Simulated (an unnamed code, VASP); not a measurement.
# MoP in two plane-wave programs

Aim: how closely do two programs agree when they are given the same cell, functional and k mesh? The structure shown comes from an earlier run, which isn't shown and may have moved the atoms alone.

Method: plane waves, with VASP 6.6.1 beside it; PBE with D3(BJ), in the unnamed code.

## Step 1: The starting structure

It takes space group P-6m2 (No. 187, hexagonal). The conventional cell has a = 3.202 Å, b = 3.202 Å, c = 3.173 Å, α = 90.00°, β = 90.00°, γ = 120.00°. Mo has 6 P at 2.44 Å nearest. Nearest to P lie 6 Mo at 2.44 Å. Farther neighbours are not listed.

## Step 2: unnamed code: elastic constants, PBE with D3(BJ)

The unnamed code runs on its default PAW (the set named soft_2) files.

Elastic constants are differences of stresses under small strains, so they test the stress and the mesh.

The input, input.yaml:

```yaml
crystal:
  lattice:
    - [3.201680433, 0.0, 0.0]
    - [-1.6008402165, 2.7727365898, 0.0]
    - [0.0, 0.0, 3.1729807692]
  atoms:
    - { symbol: Mo, position: [0.0, 0.0, 0.0] }
    - { symbol: P, position: [0.3333333333, 0.6666666667, 0.5] }
kpoints:
  mp_grid: { grid: [18, 18, 16] }
hamiltonian:
  xc: pbe
  dispersion: d3bj
scf:
  occupations: { method: fermi_dirac, width: 0.15 }
output:
  forces: true
  stress: true
  eigenvalues: true
elastic:
  mode: relaxed_ion
  amplitude: 0.01
```

Command:

```sh
$ dft run input.yaml --threads 4 --pin off --max-ram 14336MiB --backend cpu --events-out ev --progress --plain --runs-dir out
```

Numbers of over 12 decimals in the logs are rounded to 6 here.

What it wrote:

```text
band count auto-derived: 15 (N_el = 19.0; filled up to band 10; 14 by the electrons, moments and atoms)
Engine: dft, aarch64-unknown-linux-gnu
Pseudopotentials: kind: paw
Pseudopotential: Mo, paw, valence charge 14, recommended cutoff 420 eV (normal), Mo.paw
Pseudopotential: P, paw, valence charge 5, recommended cutoff 420 eV (normal), P.paw
Functional definition: PBE
  parameter kappa = 0.804
  parameter beta = 0.066725
  exchange = pbe_x(kappa = kappa, mu = beta*pi^2/3)
  correlation = pbe_c(beta = beta)
Crystal: 2 atoms, lattice volume = 28.168 Å³
Basis set: ecut = 420 eV, 551 PW (Γ), exchange–correlation on 48×48×48 points (8 copies of the dense FFT grid, shifted against one another)
Bands: 15, of which v1, the nominal top of the filled ones, is band 10 counted from 1 (9 counted from 0)
Symmetry: 12 space group operations
Space group: P-6m2 (ITA 187), of the structure as read, at distance tolerance 3.0e-5 Å
k-points: 333 of 5184 (time reversal used)
Non-local potential: Mo, projectors of the file, l = 0: 3, l = 1: 2, l = 2: 2, l = 3: 1
Non-local potential: P, projectors of the file, l = 0: 2, l = 1: 2, l = 2: 2
PAW form: soft (Blöchl's): semilocal exchange-correlation on the pseudo side does not see the compensation charge
PAW one-centre angular grid: Mo, 590 points (default); XC on 64 Gauss nodes
PAW one-centre angular grid: P, 110 points (default); XC on 64 Gauss nodes
Initial density: superposition of atomic densities (neutral atoms: chi_scale 0, normalization atom), corrected by the library's trained network
Initial wavefunctions: pseudopotential atomic-orbital guess
Functional: x = pbe(κ = 0.804, μ = 0.219515), c = pbe(β = 0.066725)
SCF iter   1: F=—  HF=-5714.357984 eV  |F-HF|=—  |Δ(HF+E_count)|=         —  Δρ=6.71e-3  dr2=5.06e-3  ethr=1.77e-3  ⟨swp⟩=5.1  Hψ=28715  notcnv=0
preconditioner: auto → none  [metal: Δε(μ)=0.012 eV  Ē_g=9.912 eV  σ=0.150 eV  W_gap=0.02  n_scr=8 (ndim 8)  ℏωp=23.2 eV  f_vac=0.000  D(μ)=0.77/eV (n_scr^D=2)  sad-step TF]
SCF iter   2: F=—  HF=-5714.359080 eV  |F-HF|=—  |Δ(HF+E_count)|=   1.10e-3  Δρ=4.02e-3  dr2=2.26e-3  ethr=2.66e-5  ⟨swp⟩=1.1  Hψ=7687  notcnv=0
SCF iter   3: F=—  HF=-5714.359668 eV  |F-HF|=—  |Δ(HF+E_count)|=   5.88e-4  Δρ=4.45e-4  dr2=4.22e-5  ethr=1.19e-5  ⟨swp⟩=2.3  Hψ=6949  notcnv=0
SCF iter   4: F=—  HF=-5714.359659 eV  |F-HF|=—  |Δ(HF+E_count)|=   9.54e-6  Δρ=8.51e-5  dr2=8.01e-7  ethr=2.22e-7  ⟨swp⟩=2.1  Hψ=7840  notcnv=0
SCF iter   5: F=—  HF=-5714.359659 eV  |F-HF|=—  |Δ(HF+E_count)|=   7.10e-7  Δρ=1.55e-5  dr2=5.00e-8  ethr=4.21e-9  ⟨swp⟩=2.2  Hψ=8431  notcnv=0
SCF iter   6: F=—  HF=-5714.359659 eV  |F-HF|=—  |Δ(HF+E_count)|=   9.61e-9  Δρ=2.40e-6  dr2=1.30e-9  ethr=2.63e-10  ⟨swp⟩=2.8  Hψ=7458  notcnv=0
SCF iter   7: F=—  HF=-5714.359659 eV  |F-HF|=—  |Δ(HF+E_count)|=  8.00e-11  Δρ=4.68e-7  dr2=5.36e-11  ethr=6.84e-12  ⟨swp⟩=2.7  Hψ=7712  notcnv=0
SCF iter   8: F=—  HF=-5714.359659 eV  |F-HF|=—  |Δ(HF+E_count)|=  1.00e-11  Δρ=4.49e-8  dr2=4.56e-13  ethr=2.82e-13 (applied; sched 1.00e-12)  ⟨swp⟩=2.8  Hψ=8018  notcnv=0
SCF iter   9: F=-5714.359659 eV  HF=-5714.359659 eV  |F-HF|=3.64e-12  |Δ(HF+E_count)|=  9.09e-13  Δρ=6.26e-9  dr2=6.45e-15  ethr=1.00e-12  ⟨swp⟩=4.0  Hψ=14859  notcnv=0
SCF 1 converged in 9 iterations: F = -5714.359659 eV  dr2 = 6.45e-15
  greatest PAW one-centre occupation: 0.998 electrons in one spin orbital (limit 2), on the Mo atom at site 0 (counted from 0), in its partial waves of l = 0
Crystal: 2 atoms, lattice volume = 27.605 Å³
Basis set: ecut = 420 eV, 535 PW (Γ), exchange–correlation on 48×48×48 points (8 copies of the dense FFT grid, shifted against one another)
Symmetry: 4 space group operations
k-points: 819 of 5184 (time reversal used)
Initial density: handed on by an earlier stage of this run
Initial wavefunctions: pseudopotential atomic-orbital guess (no wavefunctions were taken with the density)
iter 1 solved again at ethr=1.84e-3 eV; its pass at ethr=3.10e-3 eV (dr2=3.49e-1 eV) is discarded
[...]
preconditioner: auto → none  [metal: Δε(μ)=0.001 eV  Ē_g=10.137 eV  σ=0.150 eV  W_gap=0.00  n_scr=8 (ndim 8)  ℏωp=23.4 eV  f_vac=0.000  D(μ)=0.76/eV (n_scr^D=2)]
[...]
SCF 39 converged in 9 iterations: F = -5714.353029 eV  dr2 = 3.63e-20
relax step   3: F+E_penalty+E_count = -5714.35302920 eV  Δ(F+E_penalty+E_count) = -1.080e-8 eV  max|allowed force component| = 1.673e-6 eV/Å  Δτ_max = 0.0000 Å  (9 SCF iters, accepted)
[...]
SCF iter   5: F=—  HF=-5714.353029 eV  |F-HF|=—  |Δ(HF+E_count)|=  1.82e-12  Δρ=3.22e-8  dr2=1.05e-13  ethr=9.64e-16 (applied; sched 1.00e-12)  ⟨swp⟩=1.0  Hψ=20685  notcnv=0
iter 6 did not close the SCF: its close was put off for the readings that it lacked (scf_convergence_deferred on its scf_iter line)
SCF iter   6: F=-5714.353029 eV  HF=-5714.353029 eV  |F-HF|=0.00e0  |Δ(HF+E_count)|=    0.00e0  Δρ=2.08e-8  dr2=4.34e-14  ethr=5.52e-16 (applied; sched 1.00e-12)  ⟨swp⟩=1.0  Hψ=20685  notcnv=0
iter 7 did not close the SCF: its close was put off for the readings that it lacked (scf_convergence_deferred on its scf_iter line)
[...]
SCF iter  10: F=-5714.353029 eV  HF=-5714.353029 eV  |F-HF|=1.82e-12  |Δ(HF+E_count)|=    0.00e0  Δρ=6.72e-12  dr2=7.42e-21  ethr=1.00e-12  ⟨swp⟩=1.0  Hψ=46886  notcnv=0
SCF 40 converged in 10 iterations: F = -5714.353029 eV  dr2 = 7.42e-21
SCF converged after 9 iterations
Free energy (F): -5714.359659 eV
Harris-Foulkes:  -5714.359659 eV  (|F-HF|=3.64e-12)
Internal energy: -5714.302425 eV  (E = F + TS)
E sigma→0 (E₀):  -5714.331042 eV
Entropy (-TS):   -0.057234 eV (-28.617 meV/atom)
Fermi energy:    17.672906 eV
--- Per-component energies (eV) ---
  E_band       = -55.726242
  E_kinetic    = 518.905452
  E_local      = -1011.654284  (includes V_loc(G=0)·N_el)
  E_nonlocal   = 176.505638
  E_hartree    = 353.155529
  E_xc         = -248.055093
  E_vxc        = -293.952441  (∫ρ·V_xc dr)
  E_paw        = -3770.949689  (= ΣΔE_a)
  E_vpaw       = -151.841720  (= ΣTr[D̂ρ^β])
  E_aug_tail   = 0.000051  (compensation charges beyond the density's cutoff)
  E_ewald      = -1730.926997
  E_disp       = -1.283032  (pairwise vdW)
  E_smearing   = -0.057234  (= −TS)
  E_closure    = 0.000000  (closes the sum)
  Σ components = -5714.359659   (vs F -5714.359659, Δ=0.00e0)
--- Forces (eV/Å), atoms counted from 1 ---
  atom   1  Mo     0.00000000    -0.00000000     0.00000000
  atom   2  P      0.00000000    -0.00000000     0.00000000
  max |Σ_I F_I| component: 3.70e-16 eV/Å
--- Stress (GPa, compression-positive) ---
        0.002478      -0.000000       0.000000
        0.000000       0.002478       0.000000
        0.000000       0.000000       0.004625
  P = ⅓ Tr σ = 0.0032 GPa (0.032 kbar)
--- Band table (eV; the first three rows and the last of 333) ---
  k-point 0: bands = [... 6 lower, 14.2956, 14.2956, 16.9580, 17.9375, 17.9375, 21.8792, 21.8792, 23.2754, ... 1 higher]
  k-point 1: bands = [... 6 lower, 14.3261, 14.3261, 16.9206, 17.7638, 17.7638, 22.0247, 22.0247, 23.3277, ... 1 higher]
  k-point 2: bands = [... 6 lower, 14.4145, 14.4145, 16.8899, 17.3469, 17.3469, 22.2793, 22.2793, 23.4770, ... 1 higher]
  k-point 332: bands = [... 6 lower, 11.8847, 14.3974, 16.3036, 19.2515, 21.0962, 22.0000, 22.0055, 22.7145, ... 1 higher]
--- Elastic constants: 3 strain directions × 4 members + reference (group order 12) ---
  dense FFT box of the reference and of every strained cell: 24×24×24
  strains applied: 11, 33, 23; error gains: componentwise 1.00 (the most a stress slope's error grows in a printed constant), spectral 1.41 (1 for all six strains in a standard setting)
  pairwise dispersion correction: d3bj (s6 = 1.0, s8 = 0.7875, a1 = 0.4289, a2_bohr = 4.4407), with the weights of each atom's references fixed at the reference crystal's, and the forces and stress that the weights' published response gives there kept as a pressure on the atom's counted neighbours (hamiltonian.dispersion)
  C = ∂σ_k/∂η_j (tension-positive GPa; Voigt order 11 22 33 23 13 12):
       360.362    130.331    165.938      0.000      0.000      0.000
       130.331    360.362    165.938      0.000      0.000      0.000
       165.940    165.940    511.047      0.000      0.000      0.000
         0.000      0.000      0.000    188.664      0.000      0.000
         0.000      0.000      0.000      0.000    188.664      0.000
         0.000      0.000     -0.000      0.000      0.000    115.016
  reference stress σ⁰ (GPa):     -0.002     -0.002     -0.005     -0.000     -0.000      0.000
  C* (energy form; C + prestress term) asymmetry max|C*_kj − C*_jk| = 6.787e-4 GPa — a small one proves nothing (zero by symmetry where the batch's group is 432, −43m or m−3m); a large one is finite-difference/SCF noise where every solve meets its electron count
  moduli (Voigt/Reuss/Hill, GPa): K = 239.58/230.49/235.03   G = 149.77/141.50/145.64   E = 362.12   ν = 0.243
  mechanically stable: yes (min eigenvalue of sym C = 115.02 GPa)
  strain η (Voigt 11):  stress-route row diagonal C_11 = 360.36 GPa, energy-path curvature d²(F+E_count+ΔE)/dδ²/Ω₀ = 360.37 GPa
    cells at ±δ against ±2δ: C11 360.54 and 361.06 GPa, apart by 0.15 % of the column's largest entry
         δ    σ_11 (GPa)             F (eV)   n_scf  n_hpsi   n_pw
    -2.000e-2      -7.6983       -5714.3464110      10  217262    558   relax 5 steps, max|allowed force component| 6.73e-9 eV/Å
    -1.000e-2      -3.7264       -5714.3564167      10  217120    560   relax 3 steps, max|allowed force component| 8.08e-6 eV/Å
     1.000e-2       3.4843       -5714.3565636      10  217391    578   relax 3 steps, max|allowed force component| 1.11e-5 eV/Å
     2.000e-2       6.7441       -5714.3475395      10  217436    583   relax 3 steps, max|allowed force component| 1.53e-5 eV/Å
  strain η (Voigt 33):  stress-route row diagonal C_33 = 511.05 GPa, energy-path curvature d²(F+E_count+ΔE)/dδ²/Ω₀ = 511.05 GPa
    cells at ±δ against ±2δ: C23 166.13 and 166.72 GPa, apart by 0.11 % of the column's largest entry
         δ    σ_33 (GPa)             F (eV)   n_scf  n_hpsi   n_pw
    -2.000e-2     -10.8462       -5714.3409490       8   94680    568   relax 0 steps, max|allowed force component| 7.40e-17 eV/Å
    -1.000e-2      -5.2693       -5714.3550688       4   81446    568   relax 0 steps, max|allowed force component| 9.25e-18 eV/Å
     1.000e-2       4.9532       -5714.3552635       5   83883    581   relax 0 steps, max|allowed force component| 2.78e-17 eV/Å
     2.000e-2       9.6080       -5714.3424194       7   82126    581   relax 0 steps, max|allowed force component| 2.78e-17 eV/Å
  strain η (Voigt 23):  stress-route row diagonal C_44 = 188.66 GPa, energy-path curvature d²(F+E_count+ΔE)/dδ²/Ω₀ = 188.67 GPa
    cells at ±δ against ±2δ: C44 188.60 and 188.40 GPa, apart by 0.10 % of the column's largest entry
         δ    σ_23 (GPa)             F (eV)   n_scf  n_hpsi   n_pw
    -2.000e-2      -3.7680       -5714.3530292      10  365785    566   relax 4 steps, max|allowed force component| 2.77e-5 eV/Å
    -1.000e-2      -1.8860       -5714.3580010      10  365604    573   relax 3 steps, max|allowed force component| 3.34e-7 eV/Å
     1.000e-2       1.8860       -5714.3580010      10  365652    573   relax 3 steps, max|allowed force component| 2.72e-6 eV/Å
     2.000e-2       3.7680       -5714.3530292      10  365949    566   relax 3 steps, max|allowed force component| 1.67e-6 eV/Å
```

Elapsed: 10 min, on 4 threads of Arm Neoverse N1, shared host; peak memory 0.98 GiB.

The column dr2 measures how far the density is from self-consistency, as an energy; F and HF (Harris–Foulkes) agree once it is small.

[end of part 1 of 2]

[Lines on the potential files, build, host, timing and source positions are cut from VASP's logs without a mark.]

[Logs are printed without paths, hosts, clocks, repeated set-up lines and the standing remarks that a program may print on its own settings, such as how far it seeks lower states.]

[Hosts, paths, dates, database ids (printed as entryN), source tags and the programs' standing remarks are cut or masked in the printed files.]

[VASP runs that did not converge can be left out without a line of their own.]
